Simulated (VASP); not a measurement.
# NaAg3 (Pm-3m) in VASP: notebook, part 2 of 2

VASP 6.6.1. The steps go on from the part before.

### Step 4. Single point, PBEsol

INCAR reads:

```
PREC     = Accurate       # precision mode
ENCUT    = 500            # plane-wave cutoff, eV
EDIFF    = 1E-6           # SCF threshold, eV
ISMEAR   = -1             # smearing method
SIGMA    = 0.15           # smearing width, eV
LREAL    = False          # projectors in reciprocal space
LASPH    = True           # aspherical terms in the spheres
NELM     = 120            # most SCF steps
ALGO     = Normal         # electronic algorithm
ISIF     = 2              # what is computed and relaxed
LWAVE    = False          # write WAVECAR
LCHARG   = True           # write CHGCAR
GGA      = PS             # functional
LELF     = True           # ELF
LVHAR    = True         
NBANDS   = 28             # bands
GGA_COMPAT= False
```

KPOINTS reads:

```
regular mesh
0
Gamma
  4 4 4
```

POSCAR reads:

```
NaAg3
1.0
    4.2441940000      0.0000000000      0.0000000000
    0.0000000000      4.2441940000      0.0000000000
    0.0000000000      0.0000000000      4.2441940000
Na Ag
1 3
Direct
    0.0000000000      0.0000000000      0.0000000000
    0.0000000000      0.5000000000      0.5000000000
    0.5000000000      0.0000000000      0.5000000000
    0.5000000000      0.5000000000      0.0000000000
```

Run with:

```sh
cat potpaw_PBE.64/Na_pv/POTCAR potpaw_PBE.64/Ag/POTCAR > POTCAR
mpirun -np 1 vasp_std > vasp.out
```

It took 8.7 s on 1 thread of Intel Xeon Platinum 8559C (Emerald Rapids), shared host; peak memory 0.17 GiB.

The run converged. Its results:

| Quantity | Value |
| --- | --- |
| Free energy | -10.9604 eV |
| Pressure | -4.1 GPa |
| Band gap on the k mesh | zero (band 20 reaches 7.67 eV, above the bottom of band 21 at 5.11 eV) |

Levels at points of the mesh, in eV from the Fermi level:
```
           k point  band 18  band 19  band 20  band 21  band 22  band 23
(0.00, 0.00, 0.00)    -2.98    -2.98     1.99     1.99     1.99     4.68
(0.50, 0.00, 0.00)    -3.49    -3.37    -2.98     4.43     4.43     5.78
(0.50, 0.50, 0.00)    -3.80    -2.21    -0.57    -0.57    -0.22     6.95
(0.50, 0.50, 0.50)    -3.17    -0.33     0.33     0.33     0.33     1.96
```

Caveat: the k points lie up to 0.37 Å⁻¹ apart; the PAW data sets were made with another functional, which shifts forces and pressure a little.

### Step 5. Single point, PBEsol

INCAR reads:

```
PREC = Accurate ; ENCUT = 500
EDIFF = 1E-6 ; ISMEAR = -1
SIGMA = 0.15 ; LREAL = F
LASPH = T ; NELM = 120
ALGO = Normal ; ISIF = 2
LWAVE = F ; LCHARG = F
GGA = PS ; NBANDS = 28
GGA_COMPAT = F
```

KPOINTS reads:

```
Automatic mesh
0
Gamma
  5 5 5
```

POSCAR is that of step 4.

Potentials or basis: VASP PAW PBE potentials, release 64 (Na_pv, Ag).

Run with:

```sh
cat potpaw_PBE.64/Na_pv/POTCAR potpaw_PBE.64/Ag/POTCAR > POTCAR
mpirun -np 1 vasp_std > vasp.out
```

OUTCAR:

```text
PREC = Accurate
   ENCUT = 500
   EDIFF = 1E-6
   ISMEAR = -1
   LREAL = F
   LASPH = T
   NELM = 120
   ISIF = 2
   GGA = PS

 ion  position               nearest neighbor table
   1  0.000  0.000  0.000-   2 3.00   3 3.00   4 3.00   2 3.00   3 3.00   2 3.00   4 3.00   2 3.00
                             3 3.00   4 3.00   3 3.00   4 3.00
   2  0.000  0.500  0.500-   1 3.00   3 3.00   4 3.00   1 3.00   4 3.00   1 3.00   3 3.00   1 3.00
                             3 3.00   4 3.00   4 3.00   3 3.00
   3  0.500  0.000  0.500-   1 3.00   2 3.00   4 3.00   1 3.00   4 3.00   2 3.00   4 3.00   4 3.00
                             1 3.00   2 3.00   1 3.00   2 3.00
   4  0.500  0.500  0.000-   1 3.00   2 3.00   3 3.00   2 3.00   3 3.00   1 3.00   3 3.00   3 3.00
                             1 3.00   2 3.00   2 3.00   1 3.00

  LATTYP: Found a simple cubic cell.
 ALAT       =     4.2441940000

  Lattice vectors:

 A1 = (   4.2441940000,   0.0000000000,   0.0000000000)
 A2 = (   0.0000000000,   4.2441940000,   0.0000000000)
 A3 = (   0.0000000000,   0.0000000000,   4.2441940000)

Analysis of symmetry for initial positions (statically):
=====================================================================
 Subroutine PRICEL returns:
 Original cell was already a primitive cell.

 Routine SETGRP: Setting up the symmetry group for a
 simple cubic supercell.

 Subroutine GETGRP returns: Found 48 space group operations
 (whereof 48 operations were pure point group operations)
 out of a pool of 48 trial point group operations.

The static configuration has the point symmetry O_h .

Analysis of symmetry for dynamics (positions and initial velocities):
=====================================================================
 Subroutine PRICEL returns:
 Original cell was already a primitive cell.

 Routine SETGRP: Setting up the symmetry group for a
 simple cubic supercell.

 Subroutine GETGRP returns: Found 48 space group operations
 (whereof 48 operations were pure point group operations)
 out of a pool of 48 trial point group operations.

The dynamic configuration has the point symmetry O_h .

 Subroutine INISYM returns: Found 48 space group operations
 (whereof 48 operations are pure point group operations),
 and found     1 'primitive' translations

----------------------------------------------------------------------------------------

                                     Primitive cell

  volume of cell :      76.4514

  direct lattice vectors                    reciprocal lattice vectors
     4.244194000  0.000000000  0.000000000     0.235615997  0.000000000  0.000000000
     0.000000000  4.244194000  0.000000000     0.000000000  0.235615997  0.000000000
     0.000000000  0.000000000  4.244194000     0.000000000  0.000000000  0.235615997

  length of vectors
     4.244194000  4.244194000  4.244194000     0.235615997  0.235615997  0.235615997

  position of ions in fractional coordinates (direct lattice)
     0.000000000  0.000000000  0.000000000
     0.000000000  0.500000000  0.500000000
     0.500000000  0.000000000  0.500000000
     0.500000000  0.500000000  0.000000000

  ion indices of the primitive-cell ions
   primitive index   ion index
                 1           1
                 2           2
                 3           3
                 4           4

[... 26 lines left out ...]
 Following reciprocal coordinates:
            Coordinates               Weight
  0.000000  0.000000  0.000000      1.000000
  0.200000  0.000000  0.000000      6.000000
  0.400000  0.000000  0.000000      6.000000
  0.200000  0.200000  0.000000     12.000000
  0.400000  0.200000  0.000000     24.000000
  0.400000  0.400000  0.000000     12.000000
  0.200000  0.200000  0.200000      8.000000
  0.400000  0.200000  0.200000     24.000000
  0.400000  0.400000  0.200000     24.000000
  0.400000  0.400000  0.400000      8.000000
   k-points           NKPTS =     10   k-points in BZ     NKDIM =     10   number of bands    NBANDS=     28
   number of dos      NEDOS =    301   number of ions     NIONS =      4
   total plane-waves  NPLWV =  32768
   dimension x,y,z NGX =    32 NGY =   32 NGZ =   32
   dimension x,y,z NGXF=    64 NGYF=   64 NGZF=   64
   ions per type =               1   3
   NGX,Y,Z   is equivalent  to a cutoff of  12.53, 12.53, 12.53 a.u.
   NGXF,Y,Z  is equivalent  to a cutoff of  25.07, 25.07, 25.07 a.u.
 SYSTEM =  unknown system
   PREC   = accura    normal or accurate (medium, high low for compatibility)
   ISTART =      0    job   : 0-new  1-cont  2-samecut
   ICHARG =      2    charge: 1-file 2-atom 10-const
   ISPIN  =      1    spin polarized calculation?
   LNONCOLLINEAR =      F non collinear calculations
   LSORBIT =      F    spin-orbit coupling
   LASPH  =      T    aspherical Exc in radial PAW
   ENCUT  =  500.0 eV  36.75 Ry    6.06 a.u.   7.74  7.74  7.74*2*pi/ulx,y,z
   NELM   =    120;   NELMIN=  2; NELMDL= -5     # of ELM steps
   EDIFF  = 0.1E-05   stopping-criterion for ELM
   LREAL  =      F    real-space projection
   EDIFFG = 0.1E-04   stopping-criterion for IOM
   NSW    =      0    number of steps for IOM
   IBRION =     -1    ionic relax: 0-MD 1-quasi-New 2-CG
   NFREE  =      0    steps in history (QN), initial steepest desc. (CG)
   ISIF   =      2    stress and relaxation
   ISYM   =      2    0-nonsym 1-usesym 2-fastsym
   POTIM  = 0.5000    time-step for ionic-motion
   TEBEG  =    0.0;   TEEND  =   0.0 temperature during run
   PSTRESS=    0.0 pullay stress
   NELECT =      40.0000    total number of electrons
   NUPDOWN=      -1.0000    fix difference up-down
   EMIN   =  10.00;   EMAX   =-10.00  energy-range for DOS
   EFERMI =   0.00;   METHOD = LEGACY
   ISMEAR =    -1;   SIGMA  =   0.15  broadening in eV -4-tet -1-fermi 0-gaus
   EFERMI_NEDOS =   21; number of points for ismear=-14 and -15
   IALGO  =     38    algorithm
   IMIX   =      4    mixing-type and parameters
     AMIX     =   0.40;   BMIX     =  1.00
     AMIX_MAG =   1.60;   BMIX_MAG =  1.00
  volume/ion in A,a.u.               =      19.11       128.98
  Fermi-wavevector in a.u.,A,eV,Ry     =   1.319166  2.492863 23.676860  1.740200
  Thomas-Fermi vector in A             =   2.449084
   LORBIT       =      0    0 simple, 1 ext, 2 COOP (PROOUT), +10 PAW based schemes
   GGA     = PS    functional components
   LHFCALC =     F    Hartree Fock is set to
   AEXX    =    0.0000 exact exchange contribution
   IVDW    =     0    specifies the selected vdW correction
   LEPSILON=     F    determine dielectric tensor
   LRPA    =     F    only Hartree local field effects (RPA)
 non-spin polarized calculation
  energy-cutoff  :      500.00
  volume of cell :       76.45
 maximum number of plane-waves:      1951
 NGX is ok and might be reduce to    32
   NGX = 15   NGY = 15   NGZ = 15

 number of electron      39.9999985 magnetization

 Free energy of the ion-electron system (eV)
  ---------------------------------------------------
  ext. energy  EPLUGINS =         0.00000000
  ---------------------------------------------------
  free energy    TOTEN  =       -11.08215241 eV

  energy without entropy =      -11.00378433  energy(sigma->0) =      -11.04296837

 E-fermi :   5.6251     XC(G=0): -10.9432

 val. band max:        5.6143308970   @ k =   0.2000   0.0000   0.0000
 cond. band min:       5.8818814520   @ k =   0.4000   0.4000   0.4000
 fundamental gap:      0.2675505551
 Fermi energy:         5.6250597123

 k-point     1 :       0.0000    0.0000    0.0000
  band No.  band energies     occupation
      1     -17.7488      2.00000
      2     -17.7488      2.00000
      3     -17.7488      2.00000
      4      -0.9467      2.00000
      5      -0.0452      2.00000
      6       0.2197      2.00000
[... 299 lines left out ...]
     27      19.5270      0.00000
     28      19.5278      0.00000

------------------------ aborting loop because EDIFF is reached ----------------------------------------

  FORCE on cell =-STRESS in cart. coord.  units (eV):
  Direction    XX          YY          ZZ          XY          YZ          ZX
  --------------------------------------------------------------------------------------
  -------------------------------------------------------------------------------------
  Total       -1.9457054     -1.9457054     -1.9457054     -0.0000000      0.0000000      0.0000000
  in kB      -40.7757524    -40.7757524    -40.7757524     -0.0000000      0.0000000      0.0000000
  external PRESSURE =     -40.7757524 kB  Pullay stress =       0.0000000 kB

 VOLUME and BASIS-vectors are now :
 -----------------------------------------------------------------------------
  energy-cutoff  :      500.00
  volume of cell :       76.45
      direct lattice vectors                 reciprocal lattice vectors
     4.244194000  0.000000000  0.000000000     0.235615997  0.000000000  0.000000000
     0.000000000  4.244194000  0.000000000     0.000000000  0.235615997  0.000000000
     0.000000000  0.000000000  4.244194000     0.000000000  0.000000000  0.235615997

 POSITION                                       TOTAL-FORCE (eV/Angst)
 -----------------------------------------------------------------------------------
      0.00000      0.00000      0.00000         0.000000      0.000000      0.000000
      0.00000      2.12210      2.12210         0.000000      0.000000      0.000000
      2.12210      0.00000      2.12210         0.000000      0.000000      0.000000
      2.12210      2.12210      0.00000         0.000000      0.000000      0.000000
 -----------------------------------------------------------------------------------
    total drift:                                0.000000     -0.000000     -0.000000

  FREE ENERGIE OF THE ION-ELECTRON SYSTEM (eV)
  ---------------------------------------------------
  free  energy   TOTEN  =       -11.0821524056 eV

  energy  without entropy=      -11.0037843256  energy(sigma->0) =      -11.04296837
```

stdout:

```text
POSCAR found type information on POSCAR NaAg
 POSCAR found :  2 types and       4 ions
 scaLAPACK will be used
 -----------------------------------------------------------------------------
|                                                                             |
|                                                                             |
|     You enforced a specific xc type in the INCAR file but a different       |
|     I HOPE YOU KNOW WHAT YOU ARE DOING!                                     |
|                                                                             |
 -----------------------------------------------------------------------------

 LDA part: xc-table for (Slater+PW92), standard interpolation
 POSCAR, INCAR and KPOINTS ok, starting setup
 FFT: planning ... GRIDC
 FFT: planning ... GRID_SOFT
 FFT: planning ... GRID
 WAVECAR not read
 entering main loop
```

It took 8.8 s on 1 thread of Intel Xeon Platinum 8559C (Emerald Rapids), shared host; peak memory 0.18 GiB.

Results:

| Property | Result |
| --- | --- |
| Free energy | -11.0822 eV |
| Pressure | -4.1 GPa |
| Band gap on the k mesh | zero (band 20 reaches 7.67 eV, above the bottom of band 21 at 5.22 eV) |

Levels at points of the mesh, in eV from the Fermi level:
| k point | band 17 | band 18 | band 19 | band 20 | band 21 | band 22 | band 23 | band 24 |
| --- | --- | --- | --- | --- | --- | --- | --- | --- |
| (0.00, 0.00, 0.00) | -2.90 | -2.90 | -2.90 | 2.05 | 2.05 | 2.05 | 4.74 | 4.74 |

Caveat: the PAW data sets were made with another functional, which shifts forces and pressure a little.

### Step 6. Single point, PBEsol

INCAR reads:

```
SYSTEM = NaAg3
ALGO     = Normal         ! electronic algorithm
EDIFF    = 1E-6           ! SCF threshold, eV
ENCUT    = 500            ! plane-wave cutoff, eV
GGA      = PS             ! functional
GGA_COMPAT= .False.      
ISIF     = 2              ! what is computed and relaxed
ISMEAR   = -1             ! smearing method
LASPH    = .True.         ! aspherical terms in the spheres
LCHARG   = .False.        ! write CHGCAR
LREAL    = .False.        ! projectors in reciprocal space
LWAVE    = .False.        ! write WAVECAR
NBANDS   = 28             ! bands
NELM     = 120            ! most SCF steps
PREC     = Accurate       ! precision mode
SIGMA    = 0.15           ! smearing width, eV
```

KPOINTS reads:

```
k-points
0
Gamma
  7 7 7
  0 0 0
```

POSCAR is that of step 5.

Potentials or basis: VASP PAW PBE potentials, release 64 (Na_pv, Ag).

Run with:

```sh
cat potpaw_PBE.64/Na_pv/POTCAR potpaw_PBE.64/Ag/POTCAR > POTCAR
mpirun -np 1 vasp_std > vasp.out
```

Wall time 13 s (1 thread of Intel Xeon Platinum 8559C (Emerald Rapids), shared host); peak memory 0.18 GiB.

Results (log left out):

```
Free energy            : -11.0853 eV
Pressure               : -4.3 GPa
Band gap on the k mesh : zero (band 20 reaches 7.67 eV, above the bottom of band 21 at 5.17 eV)
```

Levels at points of the mesh, in eV from the Fermi level:
| k point | band 16 | band 17 | band 18 | band 19 | band 20 | band 21 | band 22 | band 23 | band 24 | band 25 |
| --- | --- | --- | --- | --- | --- | --- | --- | --- | --- | --- |
| (0.00, 0.00, 0.00) | -3.16 | -2.92 | -2.92 | -2.92 | 2.05 | 2.05 | 2.05 | 4.74 | 4.74 | 7.93 |

Caveat: the PAW data sets were made with another functional, which shifts forces and pressure a little.

### Step 7. Overview

| k mesh | gap on the mesh (eV) | pressure (GPa) |
| --- | --- | --- |
| 2 × 2 × 2 | none | -1.7 |
| 3 × 3 × 3 | none | -3.5 |
| 4 × 4 × 4 | none | -4.1 |
| 5 × 5 × 5 | none | -4.1 |
| 7 × 7 × 7 | none | -4.3 |

Alike in all rows: task single point; level PBEsol; potentials or basis VASP PAW PBE potentials, release 64 (Na_pv, Ag); no spin polarisation; cell as given; cutoff (eV) 500; smearing fermi-dirac 0.15 eV.

Caveats: some runs use coarse meshes; the PAW data sets were made with another functional, which shifts forces and pressure a little.

Absolute energies hang on the potentials; compare differences alone.
